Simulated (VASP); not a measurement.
# TaRu (P4/mmm) in VASP: notebook, part 2 of 2

VASP 6.6.1.

## 4. Single point, PBEsol

Contents of INCAR:

```
SYSTEM = TaRu
ALGO = Fast
EDIFF = 1E-7
ENCUT = 520
GGA = PS
ISIF = 2
ISMEAR = 0
LASPH = .True.
LCHARG = .True.
LELF = .True.
LREAL = .False.
LVHAR = .True.
LWAVE = .False.
NBANDS = 20
NELM = 100
PREC = Accurate
SIGMA = 0.15
```

Contents of KPOINTS:

```
k-points
0
Gamma
  18 18 16
  0 0 0
```

Contents of POSCAR:

```
TaRu
1.0
    3.0948271154      0.0000000000      0.0000000000
    0.0000000000      3.0948271154      0.0000000000
    0.0000000000      0.0000000000      3.2980132101
Ta Ru
1 1
Direct
    0.5000000000      0.5000000000      0.5000000000
    0.0000000000      0.0000000000      0.0000000000
```

Potentials or basis: VASP PAW PBE potentials, release 64 (Ta_pv, Ru_pv).

On the command line:

```
cat potpaw_PBE.64/Ta_pv/POTCAR potpaw_PBE.64/Ru_pv/POTCAR > POTCAR
mpirun -np 1 vasp_std > vasp.out
```

OUTCAR:

```text
SYSTEM = TaRu
   EDIFF = 1E-7
   ENCUT = 520
   GGA = PS
   ISIF = 2
   ISMEAR = 0
   LASPH = .True.
   LREAL = .False.
   NELM = 100
   PREC = Accurate

 ion  position               nearest neighbor table
   1  0.500  0.500  0.500-   2 2.74   2 2.74   2 2.74   2 2.74   2 2.74   2 2.74   2 2.74   2 2.74

   2  0.000  0.000  0.000-   1 2.74   1 2.74   1 2.74   1 2.74   1 2.74   1 2.74   1 2.74   1 2.74

  LATTYP: Found a simple tetragonal cell.
 ALAT       =     3.0948271154
 C/A-ratio  =     1.0656534556

  Lattice vectors:

 A1 = (   3.0948271154,   0.0000000000,   0.0000000000)
 A2 = (   0.0000000000,   3.0948271154,   0.0000000000)
 A3 = (   0.0000000000,   0.0000000000,   3.2980132101)

Analysis of symmetry for initial positions (statically):
=====================================================================
 Subroutine PRICEL returns:
 Original cell was already a primitive cell.

 Routine SETGRP: Setting up the symmetry group for a
 simple tetragonal supercell.

 Subroutine GETGRP returns: Found 16 space group operations
 (whereof 16 operations were pure point group operations)
 out of a pool of 16 trial point group operations.

The static configuration has the point symmetry D_4h.

Analysis of symmetry for dynamics (positions and initial velocities):
=====================================================================
 Subroutine PRICEL returns:
 Original cell was already a primitive cell.

 Routine SETGRP: Setting up the symmetry group for a
 simple tetragonal supercell.

 Subroutine GETGRP returns: Found 16 space group operations
 (whereof 16 operations were pure point group operations)
 out of a pool of 16 trial point group operations.

The dynamic configuration has the point symmetry D_4h.

 Subroutine INISYM returns: Found 16 space group operations
 (whereof 16 operations are pure point group operations),
 and found     1 'primitive' translations

----------------------------------------------------------------------------------------
[... 111 lines left out ...]
   IMIX   =      4    mixing-type and parameters
     AMIX     =   0.40;   BMIX     =  1.00
     AMIX_MAG =   1.60;   BMIX_MAG =  1.00
  volume/ion in A,a.u.               =      15.79       106.58
  Fermi-wavevector in a.u.,A,eV,Ry     =   1.514304  2.861620 31.199751  2.293117
  Thomas-Fermi vector in A             =   2.623980
   LORBIT       =      0    0 simple, 1 ext, 2 COOP (PROOUT), +10 PAW based schemes
   GGA     = PS    functional components
   LHFCALC =     F    Hartree Fock is set to
   AEXX    =    0.0000 exact exchange contribution
   IVDW    =     0    specifies the selected vdW correction
   LEPSILON=     F    determine dielectric tensor
   LRPA    =     F    only Hartree local field effects (RPA)
 non-spin polarized calculation
 RMM-DIIS sequential band-by-band and
 Gauss-broadening in eV      SIGMA  =   0.15
  energy-cutoff  :      520.00
  volume of cell :       31.59
 maximum number of plane-waves:       880
 NGX is ok and might be reduce to    24
   NGX = 11   NGY = 11   NGZ = 13

 number of electron      25.0000005 magnetization

 Free energy of the ion-electron system (eV)
  ---------------------------------------------------
  ext. energy  EPLUGINS =         0.00000000
  ---------------------------------------------------
  free energy    TOTEN  =       -23.27644326 eV

  energy without entropy =      -23.25147203  energy(sigma->0) =      -23.26395765

 E-fermi :   9.3568     XC(G=0): -13.4031

 val. band max:        9.3547800333   @ k =   0.4444   0.0000   0.2500
 cond. band min:       9.3627132621   @ k =   0.2222   0.0000   0.2500
 fundamental gap:      0.0079332288
 Fermi energy:         9.3568448766

 k-point     1 :       0.0000    0.0000    0.0000
  band No.  band energies     occupation
      1     -33.7030      2.00000
      2     -33.7030      2.00000
      3     -33.6981      2.00000
      4     -25.5629      2.00000
      5     -25.4780      2.00000
      6     -25.4780      2.00000
[... 541 lines left out ...]
     19      19.6869      0.00000
     20      22.2320      0.00000

 [... further k-points ...]

------------------------ aborting loop because EDIFF is reached ----------------------------------------

  FORCE on cell =-STRESS in cart. coord.  units (eV):
  Direction    XX          YY          ZZ          XY          YZ          ZX
  --------------------------------------------------------------------------------------
  -------------------------------------------------------------------------------------
  Total       -1.4543925     -1.4543925     -0.1481185      0.0000000      0.0000000      0.0000000
  in kB      -73.7678351    -73.7678351     -7.5126764      0.0000000      0.0000000      0.0000000
  external PRESSURE =     -51.6827822 kB  Pullay stress =       0.0000000 kB

 VOLUME and BASIS-vectors are now :
 -----------------------------------------------------------------------------
  energy-cutoff  :      520.00
  volume of cell :       31.59
      direct lattice vectors                 reciprocal lattice vectors
     3.094827115  0.000000000  0.000000000     0.323119826  0.000000000  0.000000000
     0.000000000  3.094827115  0.000000000     0.000000000  0.323119826  0.000000000
     0.000000000  0.000000000  3.298013210     0.000000000  0.000000000  0.303212855

 POSITION                                       TOTAL-FORCE (eV/Angst)
 -----------------------------------------------------------------------------------
      1.54741      1.54741      1.64901         0.000000      0.000000      0.000000
      0.00000      0.00000      0.00000         0.000000      0.000000      0.000000
 -----------------------------------------------------------------------------------
    total drift:                                0.000000      0.000000     -0.000000

  FREE ENERGIE OF THE ION-ELECTRON SYSTEM (eV)
  ---------------------------------------------------
  free  energy   TOTEN  =       -23.2764432625 eV

  energy  without entropy=      -23.2514720276  energy(sigma->0) =      -23.26395765
```

OSZICAR:

```text
N       E                     dE             d eps       ncg     rms          rms(c)
DAV:   1     0.228651709754E+03    0.22865E+03   -0.14175E+04 19816   0.129E+03
DAV:   2    -0.189230785657E+02   -0.24757E+03   -0.24229E+03 21600   0.398E+02
DAV:   3    -0.245452929235E+02   -0.56222E+01   -0.55688E+01 23360   0.616E+01
DAV:   4    -0.245861921460E+02   -0.40899E-01   -0.40835E-01 23588   0.532E+00
DAV:   5    -0.245868521503E+02   -0.66000E-03   -0.65976E-03 24052   0.587E-01    0.188E+01
RMM:   6    -0.235650731430E+02    0.10218E+01   -0.16255E+00 20613   0.100E+01    0.757E+00
RMM:   7    -0.235416472341E+02    0.23426E-01   -0.78202E-01 21709   0.522E+00    0.509E+00
RMM:   8    -0.232798661830E+02    0.26178E+00   -0.42724E-01 21291   0.464E+00    0.709E-01
RMM:   9    -0.232766728106E+02    0.31934E-02   -0.19601E-02 23469   0.102E+00    0.249E-01
RMM:  10    -0.232763952222E+02    0.27759E-03   -0.25791E-03 24999   0.381E-01    0.780E-02
RMM:  11    -0.232764385098E+02   -0.43288E-04   -0.44692E-04 26054   0.153E-01    0.369E-02
RMM:  12    -0.232764418903E+02   -0.33805E-05   -0.81306E-05 26597   0.502E-02    0.109E-02
RMM:  13    -0.232764422859E+02   -0.39561E-06   -0.19339E-05 27523   0.253E-02    0.421E-03
RMM:  14    -0.232764429146E+02   -0.62867E-06   -0.41603E-06 27882   0.119E-02    0.211E-03
RMM:  15    -0.232764431672E+02   -0.25258E-06   -0.71626E-07 22851   0.613E-03    0.200E-03
RMM:  16    -0.232764432696E+02   -0.10244E-06   -0.22695E-07 17677   0.390E-03    0.343E-04
RMM:  17    -0.232764432625E+02    0.70836E-08   -0.53454E-08 14800   0.166E-03
   1 F= -.23276443E+02 E0= -.23263958E+02  d E =-.249712E-01
```

stdout:

```text
POSCAR found type information on POSCAR TaRu
 POSCAR found :  2 types and       2 ions
 scaLAPACK will be used
 -----------------------------------------------------------------------------
|                                                                             |
|                                                                             |
|     You enforced a specific xc type in the INCAR file but a different       |
|     I HOPE YOU KNOW WHAT YOU ARE DOING!                                     |
|                                                                             |
 -----------------------------------------------------------------------------

 LDA part: xc-table for (Slater+PW92), standard interpolation
 POSCAR, INCAR and KPOINTS ok, starting setup
 FFT: planning ... GRIDC
 FFT: planning ... GRID_SOFT
 FFT: planning ... GRID
 WAVECAR not read
 entering main loop
WARNING in EDDRMM: call to ZHEGV failed, returncode =   8  4     19
```

Wall time 2.9 min (1 thread of AMD EPYC 9R45 (Zen 5), shared host); peak memory 0.38 GiB.

What came out:

| Quantity | Value |
| --- | --- |
| Free energy | -23.2764 eV |
| Pressure | -5.2 GPa |
| Band gap on the k mesh | zero (an odd number of electrons rules out a gap without spin polarisation) |

Stress tensor (GPa, compression positive):
```
-7.38  0.00  0.00
 0.00 -7.38  0.00
 0.00  0.00 -0.75
```

Levels at points of the mesh, in eV from the Fermi level:
| k point | band 10 | band 11 | band 12 | band 13 | band 14 | band 15 |
| --- | --- | --- | --- | --- | --- | --- |
| (0.00, 0.00, 0.00) | -2.46 | -2.46 | -1.93 | 0.61 | 1.49 | 4.18 |
| (0.50, 0.00, 0.00) | -2.58 | -2.25 | -2.23 | -1.36 | -0.50 | 0.22 |
| (0.50, 0.50, 0.00) | -4.47 | -0.08 | 0.69 | 0.96 | 0.96 | 2.41 |
| (0.00, 0.00, 0.50) | -2.54 | -2.10 | -2.10 | -1.14 | 0.28 | 0.42 |
| (0.50, 0.00, 0.50) | -3.78 | -0.64 | 0.21 | 0.46 | 0.54 | 1.29 |
| (0.50, 0.50, 0.50) | -3.19 | -2.80 | -2.80 | -0.36 | -0.03 | 3.96 |

Caveat: the stress differs along the axes, from -7 to -1 GPa; the PAW data sets were made with another functional, which shifts forces and pressure a little; spin-orbit coupling is left out, which moves the levels of the heavy elements.

## 5. Overview

```tsv
cell	gap on the mesh (eV)	pressure (GPa)
a = 3.223, b = 3.223, c = 3.041 Å, 2 atoms	none	-5.0
a = 3.139, b = 3.139, c = 3.206 Å, 2 atoms	none	-5.1
a = 3.095, b = 3.095, c = 3.298 Å, 2 atoms	none	-5.2
```

Alike in all rows: task single point; level PBEsol; potentials or basis VASP PAW PBE potentials, release 64 (Ta_pv, Ru_pv); no spin polarisation; k mesh 18 × 18 × 16; cutoff (eV) 520; smearing gaussian 0.15 eV.

Caveats: the PAW data sets were made with another functional, which shifts forces and pressure a little; spin-orbit coupling is left out, which moves the levels of the heavy elements; the cell stands under tension (at least some runs); the stress differs along the axes, from -7 to -1 GPa (at least some runs).

Absolute energies hang on the potentials; compare differences alone.
